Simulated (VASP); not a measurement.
# HfW2 (Fd-3m) in VASP: settings compared, part 2 of 2

VASP 6.6.1. Earlier steps stand in the parts before.

## 3. Single point, r2SCAN+D4

This run uses another cell than the first one, of 18.11 Å³/atom.

POSCAR

```
HfW2
1.0
    0.0000000000      3.7876450937      3.7876450937
    3.7876450937      0.0000000000      3.7876450937
    3.7876450937      3.7876450937      0.0000000000
Hf W
2 4
Direct
    0.0000000000      0.0000000000      0.0000000000
    0.2500000000      0.2500000000      0.2500000000
    0.6250000000      0.6250000000      0.6250000000
    0.1250000000      0.6250000000      0.6250000000
    0.6250000000      0.6250000000      0.1250000000
    0.6250000000      0.1250000000      0.6250000000
```

INCAR.step1

```
SYSTEM = HfW2
  ALGO = Normal
  EDIFF = 1E-4
  ENCUT = 520
  GGA = PE
  ISMEAR = 1
  LASPH = .TRUE.
  LCHARG = .FALSE.
  LREAL = .FALSE.
  LWAVE = .TRUE.
  NBANDS = 47
  NELM = 80
  PREC = Accurate
  SIGMA = 0.1
```

INCAR.step2

```
SYSTEM = HfW2
  ALGO = Normal
  EDIFF = 1E-6
  ENCUT = 520
  ISIF = 2
  ISMEAR = 1
  ISTART = 1
  IVDW = 13
  LASPH = .TRUE.
  LCHARG = .FALSE.
  LMIXTAU = .TRUE.
  LREAL = .FALSE.
  LWAVE = .FALSE.
  METAGGA = R2SCAN
  NBANDS = 47
  NELM = 80
  PREC = Accurate
  SIGMA = 0.1
  VDW_A1 = 0.51559235
  VDW_A2 = 5.77342911
  VDW_S6 = 1.0
  VDW_S8 = 0.6018749
```

KPOINTS

```
k-points
0
G
  5 5 5
  0 0 0
```

Potentials or basis: VASP PAW PBE potentials, release 64 (Hf_pv, W_sv).

Launch:

```
cat potpaw_PBE.64/Hf_pv/POTCAR potpaw_PBE.64/W_sv/POTCAR > POTCAR
cp INCAR.step1 INCAR
mpirun -np 1 vasp_std > vasp.out
cp INCAR.step2 INCAR
mpirun -np 1 vasp_std > vasp.out
```

OUTCAR:

```text
SYSTEM = HfW2
   EDIFF = 1E-6
   ENCUT = 520
   ISIF = 2
   ISMEAR = 1
   ISTART = 1
   IVDW = 13
   LASPH = .TRUE.
   LREAL = .FALSE.
   METAGGA = R2SCAN
   NELM = 80
   PREC = Accurate

 ion  position               nearest neighbor table
   1  0.000  0.000  0.000-   3 3.14   5 3.14   6 3.14   3 3.14   4 3.14   5 3.14   3 3.14   4 3.14
                             6 3.14   4 3.14   5 3.14   6 3.14   2 3.28   2 3.28   2 3.28   2 3.28
   2  0.250  0.250  0.250-   4 3.14   5 3.14   6 3.14   3 3.14   4 3.14   6 3.14   3 3.14   4 3.14
[... 704 lines left out ...]
  -------------------------------------------------------------------------------------
  Total      -0.04295    -0.04295    -0.04295     0.00000     0.00000     0.00000
  in kB      -0.63325    -0.63325    -0.63325     0.00000     0.00000     0.00000
  external pressure =       -0.63 kB  Pullay stress =        0.00 kB

 VOLUME and BASIS-vectors are now :
 -----------------------------------------------------------------------------
  energy-cutoff  :      520.00
  volume of cell :      108.68
      direct lattice vectors                 reciprocal lattice vectors
     0.000000000  3.787645094  3.787645094    -0.132008144  0.132008144  0.132008144
     3.787645094  0.000000000  3.787645094     0.132008144 -0.132008144  0.132008144
     3.787645094  3.787645094  0.000000000     0.132008144  0.132008144 -0.132008144

 POSITION                                       TOTAL-FORCE (eV/Angst)
 -----------------------------------------------------------------------------------
      0.00000      0.00000      0.00000         0.000000      0.000000      0.000000
      1.89382      1.89382      1.89382        -0.000000     -0.000000     -0.000000
      4.73456      4.73456      4.73456        -0.000000     -0.000000      0.000000
      4.73456      2.84073      2.84073        -0.000000     -0.000000      0.000000
      2.84073      2.84073      4.73456        -0.000000     -0.000000      0.000000
      2.84073      4.73456      2.84073        -0.000000     -0.000000      0.000000
 -----------------------------------------------------------------------------------
    total drift:                                0.000000      0.000000      0.000000

  FREE ENERGIE OF THE ION-ELECTRON SYSTEM (eV)
  ---------------------------------------------------
  free  energy   TOTEN  =      -297.6619359075 eV

  energy  without entropy=     -297.6616393135  energy(sigma->0) =     -297.66183704
```

OUTCAR.step1:

```text
SYSTEM = HfW2
   EDIFF = 1E-4
   ENCUT = 520
   GGA = PE
   ISMEAR = 1
   LASPH = .TRUE.
   LREAL = .FALSE.
   NELM = 80
[... 725 lines left out ...]
      4.73456      2.84073      2.84073        -0.000000      0.000000     -0.000000
      2.84073      2.84073      4.73456        -0.000000      0.000000     -0.000000
      2.84073      4.73456      2.84073        -0.000000      0.000000     -0.000000
 -----------------------------------------------------------------------------------
    total drift:                                0.000000      0.000000      0.000000

  FREE ENERGIE OF THE ION-ELECTRON SYSTEM (eV)
  ---------------------------------------------------
  free  energy   TOTEN  =       -72.6416656688 eV

  energy  without entropy=      -72.6424226654  energy(sigma->0) =      -72.64191800
```

It took 3.1 min on 1 thread of Intel Xeon 6975P-C, shared host; peak memory 0.27 GiB.

Results:

- Free energy: -297.6619 eV
- Pressure: -0.1 GPa
- Band gap on the k mesh: zero (bands 38 and 39 overlap by 1.71 eV)
- Dispersion energy per atom: -0.153 eV

Levels at points of the mesh, in eV from the Fermi level:
```
           k point  band 36  band 37  band 38  band 39  band 40  band 41
(0.00, 0.00, 0.00)     0.16     0.16     1.58     1.58     1.58     2.23
```

Caveat: the PAW data sets were made with another functional, which shifts forces and pressure a little; spin-orbit coupling is left out, which moves the levels of the heavy elements.

## 4. Single point, r2SCAN

This run uses another cell than the first one, of 18.20 Å³/atom.

POSCAR: that of step 3 with these lines changed.

```diff
@@ -2,5 +2,5 @@
 1.0
-    0.0000000000      3.7876450937      3.7876450937
-    3.7876450937      0.0000000000      3.7876450937
-    3.7876450937      3.7876450937      0.0000000000
+    0.0000000000      3.7936771197      3.7936771197
+    3.7936771197      0.0000000000      3.7936771197
+    3.7936771197      3.7936771197      0.0000000000
 Hf W
```

INCAR.step1

```
ALGO = Normal ; EDIFF = 1E-4
ENCUT = 520 ; GGA = PE
ISMEAR = 1 ; LASPH = T
LCHARG = F ; LREAL = F
LWAVE = T ; NBANDS = 47
NELM = 60 ; PREC = Accurate
SIGMA = 0.1
```

INCAR.step2

```
ALGO = Normal ; EDIFF = 1E-7
ENCUT = 520 ; ISIF = 2
ISMEAR = 1 ; ISTART = 1
LASPH = T ; LCHARG = F
LMIXTAU = T ; LREAL = F
LWAVE = F ; METAGGA = R2SCAN
NBANDS = 47 ; NELM = 60
PREC = Accurate ; SIGMA = 0.1
```

KPOINTS

```
k-points
0
Gamma
  5 5 5
```

Launch:

```
cat potpaw_PBE.64/Hf_pv/POTCAR potpaw_PBE.64/W_sv/POTCAR > POTCAR
cp INCAR.step1 INCAR
mpirun -np 1 vasp_std > vasp.out
cp INCAR.step2 INCAR
mpirun -np 1 vasp_std > vasp.out
```

Wall time 3.6 min (1 thread of Intel Xeon 6975P-C, shared host); peak memory 0.28 GiB.

The run converged. Its results:

```yaml
Free_energy: -296.7487 eV
Pressure: 0.0 GPa
Band_gap_on_the_k_mesh: zero (bands 38 and 39 overlap by 1.71 eV)
```

Levels at points of the mesh, in eV from the Fermi level:
| k point | band 36 | band 37 | band 38 | band 39 | band 40 | band 41 |
| --- | --- | --- | --- | --- | --- | --- |
| (0.00, 0.00, 0.00) | 0.15 | 0.15 | 1.57 | 1.57 | 1.57 | 2.22 |

Caveat: the PAW data sets were made with another functional, which shifts forces and pressure a little; spin-orbit coupling is left out, which moves the levels of the heavy elements.

## 5. Relaxation of cell and atoms, BLYP+D3(BJ)

This run uses another cell than the first one, of 18.23 Å³/atom.

INCAR

```
  PREC = Accurate
  ENCUT = 600
  EDIFF = 1E-7
  ISMEAR = 1
  SIGMA = 0.1
  LREAL = False
  LASPH = True
  NELM = 100
  ALGO = Normal
  ISIF = 3
  LWAVE = False
  LCHARG = False
  GGA = B5
  ALDAX = 1.0
  AGGAX = 1.0
  AGGAC = 1.0
  ALDAC = 0.0
  IVDW = 12
  VDW_S6 = 1.0
  VDW_S8 = 2.6996
  VDW_A1 = 0.4298
  VDW_A2 = 4.2359
  IBRION = 2
  NSW = 80
  EDIFFG = -0.05
```

KPOINTS

```
Automatic mesh
0
Gamma
  5 5 5
```

POSCAR: that of step 4 with these lines changed.

```diff
@@ -2,5 +2,5 @@
 1.0
-    0.0000000000      3.7936771197      3.7936771197
-    3.7936771197      0.0000000000      3.7936771197
-    3.7936771197      3.7936771197      0.0000000000
+    0.0000000000      3.7955000000      3.7955000000
+    3.7955000000      0.0000000000      3.7955000000
+    3.7955000000      3.7955000000      0.0000000000
 Hf W
```

Launch:

```
cat potpaw_PBE.64/Hf_pv/POTCAR potpaw_PBE.64/W_sv/POTCAR > POTCAR
mpirun -np 1 vasp_std > vasp.out
```

Wall time 6.4 min (1 thread of Intel Xeon 6975P-C, shared host); peak memory 0.37 GiB.

It converged, with:

```yaml
Free_energy: -72.0447 eV
Relaxed_volume: 17.97 Å³/atom
Relaxed_cell: a = 5.343 Å, b = 5.343 Å, c = 5.343 Å, α = 60.00°, β = 60.00°, γ = 60.00°
Space_group_after_relaxing_to_0.1_Å: Fd-3m (No. 227)
Energy_gained_by_relaxing: 2.6 meV/atom
Ionic_steps: 3
Pressure_after_relaxing: -0.1 GPa
Band_gap_on_the_k_mesh: zero (bands 38 and 39 overlap by 1.48 eV)
Dispersion_energy_per_atom: -1.467 eV
```

Step by step:
```tsv
step	energy change (eV)	largest force (eV/Å)	pressure (GPa)	volume (Å³)
1	0.0000	0.0000	-3.19	109.35
2	0.1055	0.0000	9.78	103.72
3	-0.0155	0.0000	-0.06	107.84
```

Final structure:
```yaml
crystal:
  lattice:
    - [0.00000, 3.77791, 3.77791]
    - [3.77791, 0.00000, 3.77791]
    - [3.77791, 3.77791, 0.00000]
  atoms:
    - { symbol: Hf, position: [0.00000, 0.00000, 0.00000] }
    - { symbol: Hf, position: [0.25000, 0.25000, 0.25000] }
    - { symbol: W, position: [0.62500, 0.62500, 0.62500] }
    - { symbol: W, position: [0.12500, 0.62500, 0.62500] }
    - { symbol: W, position: [0.62500, 0.62500, 0.12500] }
    - { symbol: W, position: [0.62500, 0.12500, 0.62500] }
```

Levels at points of the mesh, in eV from the Fermi level:
| k point | band 36 | band 37 | band 38 | band 39 | band 40 | band 41 |
| --- | --- | --- | --- | --- | --- | --- |
| (0.00, 0.00, 0.00) | 0.36 | 0.36 | 1.32 | 1.32 | 1.32 | 1.93 |

Caveat: the PAW data sets were made with another functional, which shifts forces and pressure a little; spin-orbit coupling is left out, which moves the levels of the heavy elements.

## 6. Relaxation of cell and atoms, r2SCAN

This run uses another cell than the first one, of 18.23 Å³/atom.

POSCAR is that of step 5.

INCAR.step1

```
SYSTEM = HfW2
PREC = Accurate ; ENCUT = 600
ISMEAR = 1 ; SIGMA = 0.1
LREAL = .FALSE. ; LASPH = .TRUE.
NELM = 60 ; GGA = PE
ALGO = Normal ; EDIFF = 1E-4
LWAVE = .TRUE. ; LCHARG = .FALSE.
```

INCAR.step2

```
SYSTEM = HfW2
PREC = Accurate ; ENCUT = 600
EDIFF = 1E-7 ; ISMEAR = 1
SIGMA = 0.1 ; LREAL = .FALSE.
LASPH = .TRUE. ; NELM = 60
ALGO = Normal ; ISIF = 3
LWAVE = .FALSE. ; LCHARG = .FALSE.
METAGGA = R2SCAN ; LMIXTAU = .TRUE.
IBRION = 2 ; NSW = 80
EDIFFG = -0.05 ; ISTART = 1
```

KPOINTS

```
regular mesh
0
G
  5 5 5
  0 0 0
```

Potentials or basis: VASP PAW PBE potentials, release 64 (Hf_pv, W_sv).

Launch:

```
cat potpaw_PBE.64/Hf_pv/POTCAR potpaw_PBE.64/W_sv/POTCAR > POTCAR
cp INCAR.step1 INCAR
mpirun -np 1 vasp_std > vasp.out
cp INCAR.step2 INCAR
mpirun -np 1 vasp_std > vasp.out
```

It took 5.8 min on 1 thread of Intel Xeon 6975P-C, shared host; peak memory 0.37 GiB.

The run converged. Its results:

| Item | Value |
| --- | --- |
| Free energy | -296.7506 eV |
| Pressure after relaxing | -0.4 GPa |
| Band gap on the k mesh | zero (bands 38 and 39 overlap by 1.71 eV) |

Final structure:
```
Hf W
1.0
     0.00000    3.79550    3.79550
     3.79550    0.00000    3.79550
     3.79550    3.79550    0.00000
Hf W
2 4
Direct
  0.00000 0.00000 0.00000
  0.25000 0.25000 0.25000
  0.62500 0.62500 0.62500
  0.12500 0.62500 0.62500
  0.62500 0.62500 0.12500
  0.62500 0.12500 0.62500
```

Levels at points of the mesh, in eV from the Fermi level:
```csv
k point,band 36,band 37,band 38,band 39,band 40,band 41
"(0.00, 0.00, 0.00)",0.15,0.15,1.57,1.57,1.57,2.21
```

Caveat: the relaxation stopped at its first step, so nothing moved; the PAW data sets were made with another functional, which shifts forces and pressure a little; spin-orbit coupling is left out, which moves the levels of the heavy elements.

## 7. Overview

```csv
task,level,cell,cutoff (eV),gap on the mesh (eV),pressure (GPa)
single point,BLYP+D3(BJ),"a = 5.334 Å, angles 60.0°, 6 atoms",520,none,1.1
single point,r2SCAN+D4,"a = 5.357 Å, angles 60.0°, 6 atoms",520,none,-0.1
single point,r2SCAN,"a = 5.365 Å, angles 60.0°, 6 atoms",520,none,0.0
relaxation of cell and atoms,BLYP+D3(BJ),"relaxed from a = 5.368 Å, angles 60.0°, 6 atoms",600,none,-0.1
relaxation of cell and atoms,r2SCAN,"relaxed from a = 5.368 Å, angles 60.0°, 6 atoms",600,none,-0.4
```

Alike in all rows: potentials or basis VASP PAW PBE potentials, release 64 (Hf_pv, W_sv); no spin polarisation; k mesh 5 × 5 × 5; smearing methfessel-paxton 0.1 eV.

Caveats: the PAW data sets were made with another functional, which shifts forces and pressure a little; spin-orbit coupling is left out, which moves the levels of the heavy elements; the relaxation stopped at its first step, so nothing moved (at least some runs).

Absolute energies hang on the potentials; compare differences alone.
